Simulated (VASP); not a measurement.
# TiRh (P4/mmm) in VASP: single point with r2SCAN

Aim: the single point of TiRh with r2SCAN.

All numbers are computed with VASP 6.6.1; they aren't measurements. Logs are shortened: lines on timing, memory, paths and dates and some standing lists are left out, and cuts for length are marked.

**1. The cell of the first run**

It takes space group P4/mmm (No. 123, tetragonal). Conventional cell: a = 3.111 Å, b = 3.111 Å, c = 3.384 Å, α = 90.00°, β = 90.00°, γ = 90.00°. Within 3.7 Å of Ti (site symmetry 4/mmm) lie 8 Rh at 2.78 Å and 6 Ti at 3.11 to 3.38 Å. Rh (site symmetry 4/mmm) has 8 Ti at 2.78 Å and 6 Rh at 3.11 to 3.38 Å within 3.7 Å.

**2. Single point, r2SCAN (normal strain along x +0.0550, normal strain along y +0.0550)**

Input file POSCAR:

```
TiRh
1.0
    3.1111584042      0.0000000000      0.0000000000
    0.0000000000      3.1111584042      0.0000000000
    0.0000000000      0.0000000000      3.3842943333
Ti Rh
1 1
Direct
    0.5000000000      0.5000000000      0.5000000000
    0.0000000000      0.0000000000      0.0000000000
```

Input file INCAR.step1:

```
PREC = Accurate
ENCUT = 550
ISMEAR = 1
SIGMA = 0.2
LREAL = F
LASPH = T
NELM = 120
NBANDS = 20
GGA = PE
ALGO = Normal
EDIFF = 1E-5
LWAVE = T
LCHARG = F
GGA_COMPAT = F
```

Input file INCAR.step2:

```
PREC = Accurate
ENCUT = 550
EDIFF = 1E-6
ISMEAR = 1
SIGMA = 0.2
LREAL = F
LASPH = T
NELM = 120
ALGO = Normal
ISIF = 2
LWAVE = F
LCHARG = T
METAGGA = R2SCAN
LMIXTAU = T
LELF = T
LVHAR = T
NBANDS = 20
ISTART = 1
GGA_COMPAT = F
```

Input file KPOINTS:

```
Automatic mesh
0
Gamma
  16 16 14
```

Potentials or basis: VASP PAW PBE potentials, release 64 (Ti_sv, Rh_pv).

On the command line:

```console
$ cat potpaw_PBE.64/Ti_sv/POTCAR potpaw_PBE.64/Rh_pv/POTCAR > POTCAR
$ cp INCAR.step1 INCAR
$ mpirun -np 1 vasp_std > vasp.out
$ cp INCAR.step2 INCAR
$ mpirun -np 1 vasp_std > vasp.out
```

OUTCAR:

```text
PREC = Accurate
   ENCUT = 550
   EDIFF = 1E-6
   ISMEAR = 1
   LREAL = F
   LASPH = T
   NELM = 120
   ISIF = 2
   METAGGA = R2SCAN
   ISTART = 1

 ion  position               nearest neighbor table
   1  0.500  0.500  0.500-   2 2.78   2 2.78   2 2.78   2 2.78   2 2.78   2 2.78   2 2.78   2 2.78

   2  0.000  0.000  0.000-   1 2.78   1 2.78   1 2.78   1 2.78   1 2.78   1 2.78   1 2.78   1 2.78

  LATTYP: Found a simple tetragonal cell.
 ALAT       =     3.1111584042
 C/A-ratio  =     1.0877923569

  Lattice vectors:

 A1 = (   3.1111584042,   0.0000000000,   0.0000000000)
 A2 = (   0.0000000000,   3.1111584042,   0.0000000000)
 A3 = (   0.0000000000,   0.0000000000,   3.3842943333)

Analysis of symmetry for initial positions (statically):
=====================================================================
 Subroutine PRICEL returns:
 Original cell was already a primitive cell.

 Routine SETGRP: Setting up the symmetry group for a
 simple tetragonal supercell.

 Subroutine GETGRP returns: Found 16 space group operations
 (whereof 16 operations were pure point group operations)
 out of a pool of 16 trial point group operations.

The static configuration has the point symmetry D_4h.

Analysis of symmetry for dynamics (positions and initial velocities):
=====================================================================
 Subroutine PRICEL returns:
 Original cell was already a primitive cell.

 Routine SETGRP: Setting up the symmetry group for a
 simple tetragonal supercell.

 Subroutine GETGRP returns: Found 16 space group operations
 (whereof 16 operations were pure point group operations)
 out of a pool of 16 trial point group operations.

The dynamic configuration has the point symmetry D_4h.

 Subroutine INISYM returns: Found 16 space group operations
 (whereof 16 operations are pure point group operations),
 and found     1 'primitive' translations

----------------------------------------------------------------------------------------

                                     Primitive cell

  volume of cell :      32.7576

  direct lattice vectors                    reciprocal lattice vectors
     3.111158404  0.000000000  0.000000000     0.321423685  0.000000000  0.000000000
     0.000000000  3.111158404  0.000000000     0.000000000  0.321423685  0.000000000
     0.000000000  0.000000000  3.384294333     0.000000000  0.000000000  0.295482574

  length of vectors
     3.111158404  3.111158404  3.384294333     0.321423685  0.321423685  0.295482574

  position of ions in fractional coordinates (direct lattice)
     0.500000000  0.500000000  0.500000000
     0.000000000  0.000000000  0.000000000

  ion indices of the primitive-cell ions
   primitive index   ion index
                 1           1
                 2           2

----------------------------------------------------------------------------------------

 KPOINTS: Automatic mesh

Automatic generation of k-mesh.
 Grid dimensions read from file:
 generate k-points for:   16   16   14

 Generating k-lattice:

  Cartesian coordinates                     Fractional coordinates (reciprocal lattice)
     0.020088980  0.000000000  0.000000000     0.062500000  0.000000000  0.000000000
     0.000000000  0.020088980  0.000000000     0.000000000  0.062500000  0.000000000
     0.000000000  0.000000000  0.021105898     0.000000000  0.000000000  0.071428571

  Length of vectors
     0.020088980  0.020088980  0.021105898

  Shift w.r.t. Gamma in fractional coordinates (k-lattice)
     0.000000000  0.000000000  0.000000000

 Subroutine IBZKPT returns following result:
 ===========================================

 Found    360 irreducible k-points:

 Following reciprocal coordinates:
            Coordinates               Weight
  0.000000  0.000000  0.000000      1.000000
  0.062500  0.000000  0.000000      4.000000
  0.125000  0.000000  0.000000      4.000000
  0.187500  0.000000  0.000000      4.000000
  0.250000  0.000000  0.000000      4.000000
  0.312500  0.000000  0.000000      4.000000
[... 16 lines left out ...]
  0.437500  0.125000  0.000000      8.000000
  0.500000  0.125000  0.000000      4.000000
 [... further k-points ...]
   k-points           NKPTS =    360   k-points in BZ     NKDIM =    360   number of bands    NBANDS=     20
   number of dos      NEDOS =    301   number of ions     NIONS =      2
   total plane-waves  NPLWV =  16128
   dimension x,y,z NGX =    24 NGY =   24 NGZ =   28
   dimension x,y,z NGXF=    48 NGYF=   48 NGZF=   56
   ions per type =               1   1
   NGX,Y,Z   is equivalent  to a cutoff of  12.82, 12.82, 13.75 a.u.
   NGXF,Y,Z  is equivalent  to a cutoff of  25.65, 25.65, 27.51 a.u.
 SYSTEM =  unknown system
   PREC   = accura    normal or accurate (medium, high low for compatibility)
   ISTART =      1    job   : 0-new  1-cont  2-samecut
   ICHARG =      0    charge: 1-file 2-atom 10-const
   ISPIN  =      1    spin polarized calculation?
   LNONCOLLINEAR =      F non collinear calculations
   LSORBIT =      F    spin-orbit coupling
   LASPH  =      T    aspherical Exc in radial PAW
   ENCUT  =  550.0 eV  40.42 Ry    6.36 a.u.   5.95  5.95  6.47*2*pi/ulx,y,z
   NELM   =    120;   NELMIN=  2; NELMDL=  0     # of ELM steps
   EDIFF  = 0.1E-05   stopping-criterion for ELM
   LREAL  =      F    real-space projection
   EDIFFG = 0.1E-04   stopping-criterion for IOM
   NSW    =      0    number of steps for IOM
   IBRION =     -1    ionic relax: 0-MD 1-quasi-New 2-CG
   NFREE  =      0    steps in history (QN), initial steepest desc. (CG)
   ISIF   =      2    stress and relaxation
   ISYM   =      2    0-nonsym 1-usesym 2-fastsym
   POTIM  = 0.5000    time-step for ionic-motion
   TEBEG  =    0.0;   TEEND  =   0.0 temperature during run
   PSTRESS=    0.0 pullay stress
   NELECT =      27.0000    total number of electrons
   NUPDOWN=      -1.0000    fix difference up-down
   EMIN   =  10.00;   EMAX   =-10.00  energy-range for DOS
   EFERMI =   0.00;   METHOD = LEGACY
   ISMEAR =     1;   SIGMA  =   0.20  broadening in eV -4-tet -1-fermi 0-gaus
   EFERMI_NEDOS =   21; number of points for ismear=-14 and -15
   IALGO  =     38    algorithm
   IMIX   =      4    mixing-type and parameters
     AMIX     =   0.40;   BMIX     =  1.00
     AMIX_MAG =   1.60;   BMIX_MAG =  1.00
  volume/ion in A,a.u.               =      16.38       110.53
  Fermi-wavevector in a.u.,A,eV,Ry     =   1.534942  2.900620 32.055963  2.356047
  Thomas-Fermi vector in A             =   2.641800
   LORBIT       =      0    0 simple, 1 ext, 2 COOP (PROOUT), +10 PAW based schemes
   METAGGA = R2SCAN    functional components
   LHFCALC =     F    Hartree Fock is set to
   AEXX    =    0.0000 exact exchange contribution
   IVDW    =     0    specifies the selected vdW correction
   LEPSILON=     F    determine dielectric tensor
   LRPA    =     F    only Hartree local field effects (RPA)
 non-spin polarized calculation
 Methfessel and Paxton  Order N= 1 SIGMA  =   0.20
  energy-cutoff  :      550.00
  volume of cell :       32.76
 maximum number of plane-waves:       986
 NGX is ok and might be reduce to    24
   NGX = 11   NGY = 11   NGZ = 13

 number of electron      27.0000010 magnetization

 Free energy of the ion-electron system (eV)
  ---------------------------------------------------
  ext. energy  EPLUGINS =         0.00000000
  ---------------------------------------------------
  free energy    TOTEN  =       -38.49218081 eV

  energy without entropy =      -38.48994701  energy(sigma->0) =      -38.49143621

 E-fermi :   9.5184     XC(G=0): -13.3928

 val. band max:        9.5172726445   @ k =   0.5000   0.1250   0.4286
 cond. band min:       9.5238633546   @ k =   0.0625   0.0625   0.2143
 fundamental gap:      0.0065907100
 Fermi energy:         9.5183519242

 k-point     1 :       0.0000    0.0000    0.0000
  band No.  band energies     occupation
      1     -50.6738      2.00000
      2     -38.5480      2.00000
      3     -38.5478      2.00000
      4     -38.5478      2.00000
      5     -25.7891      2.00000
      6     -25.7389      2.00000
[... 12 lines left out ...]
     19      16.2405      0.00000
     20      18.7996      0.00000

 k-point     2 :       0.0625    0.0000    0.0000
  band No.  band energies     occupation
      1     -50.6731      2.00000
      2     -38.5512      2.00000
      3     -38.5476      2.00000
      4     -38.5475      2.00000
      5     -25.7887      2.00000
      6     -25.7466      2.00000
[... 12 lines left out ...]
     19      16.4898      0.00000
     20      18.4233      0.00000

 k-point     3 :       0.1250    0.0000    0.0000
  band No.  band energies     occupation
      1     -50.6713      2.00000
      2     -38.5609      2.00000
      3     -38.5465      2.00000
      4     -38.5464      2.00000
      5     -25.7878      2.00000
      6     -25.7683      2.00000
[... 12 lines left out ...]
     19      17.1490      0.00000
     20      17.4923      0.00000

 k-point     4 :       0.1875    0.0000    0.0000
  band No.  band energies     occupation
      1     -50.6685      2.00000
      2     -38.5754      2.00000
      3     -38.5450      2.00000
      4     -38.5447      2.00000
      5     -25.8008      2.00000
      6     -25.7864      2.00000
[... 12 lines left out ...]
     19      16.3251      0.00000
     20      18.0695      0.00000

 k-point     5 :       0.2500    0.0000    0.0000
  band No.  band energies     occupation
      1     -50.6653      2.00000
      2     -38.5924      2.00000
      3     -38.5433      2.00000
      4     -38.5427      2.00000
      5     -25.8388      2.00000
      6     -25.7848      2.00000
[... 12 lines left out ...]
     19      15.1362      0.00000
     20      19.1497      0.00000
[... 353 lines left out ...]
      6     -25.7807      2.00000
[... 12 lines left out ...]
     19      14.4159      0.00000
     20      20.6084      0.00000

 k-point    22 :       0.3750    0.1250    0.0000
  band No.  band energies     occupation
      1     -50.6565      2.00000
      2     -38.6232      2.00000
      3     -38.5539      2.00000
      4     -38.5377      2.00000
      5     -25.9039      2.00000
      6     -25.7790      2.00000
[... 12 lines left out ...]
     19      13.4824     -0.00000
     20      21.4981      0.00000

 k-point    23 :       0.4375    0.1250    0.0000
  band No.  band energies     occupation
      1     -50.6546      2.00000
      2     -38.6329      2.00000
      3     -38.5530      2.00000
      4     -38.5365      2.00000
      5     -25.9248      2.00000
      6     -25.7779      2.00000
[... 12 lines left out ...]
     19      12.8993     -0.00000
     20      22.3401      0.00000

 k-point    24 :       0.5000    0.1250    0.0000
  band No.  band energies     occupation
      1     -50.6540      2.00000
      2     -38.6363      2.00000
      3     -38.5527      2.00000
      4     -38.5361      2.00000
      5     -25.9321      2.00000
      6     -25.7775      2.00000
[... 12 lines left out ...]
     19      12.7128     -0.00000
     20      22.9063      0.00000

 [... further k-points ...]

------------------------ aborting loop because EDIFF is reached ----------------------------------------

  FORCE on cell =-STRESS in cart. coord.  units (eV):
  Direction    XX          YY          ZZ          XY          YZ          ZX
  --------------------------------------------------------------------------------------
  -------------------------------------------------------------------------------------
  Total       -3.5450822     -3.5450822     -3.0734103      0.0000000      0.0000000     -0.0000000
  in kB     -173.3901878   -173.3901878   -150.3206845      0.0000000      0.0000000     -0.0000000
  external PRESSURE =    -165.7003534 kB  Pullay stress =       0.0000000 kB

 VOLUME and BASIS-vectors are now :
 -----------------------------------------------------------------------------
  energy-cutoff  :      550.00
  volume of cell :       32.76
      direct lattice vectors                 reciprocal lattice vectors
     3.111158404  0.000000000  0.000000000     0.321423685  0.000000000  0.000000000
     0.000000000  3.111158404  0.000000000     0.000000000  0.321423685  0.000000000
     0.000000000  0.000000000  3.384294333     0.000000000  0.000000000  0.295482574

 POSITION                                       TOTAL-FORCE (eV/Angst)
 -----------------------------------------------------------------------------------
      1.55558      1.55558      1.69215         0.000000      0.000000      0.000000
      0.00000      0.00000      0.00000         0.000000      0.000000      0.000000
 -----------------------------------------------------------------------------------
    total drift:                                0.000000      0.000000     -0.000000

  FREE ENERGIE OF THE ION-ELECTRON SYSTEM (eV)
  ---------------------------------------------------
  free  energy   TOTEN  =       -38.4921808139 eV

  energy  without entropy=      -38.4899470081  energy(sigma->0) =      -38.49143621
```

Wall time 12 min (1 thread of AMD EPYC 9755, shared host); peak memory 0.33 GiB.

Results:

| Item | Value |
| --- | --- |
| Free energy | -38.4922 eV |
| Pressure | -16.6 GPa |
| Band gap on the k mesh | zero (an odd number of electrons rules out a gap without spin polarisation) |

Caveat: the cell differs from its parent crystal (normal strain along x +0.0550, normal strain along y +0.0550); the cell stands under tension; the PAW data sets were made with another functional, which shifts forces and pressure a little.
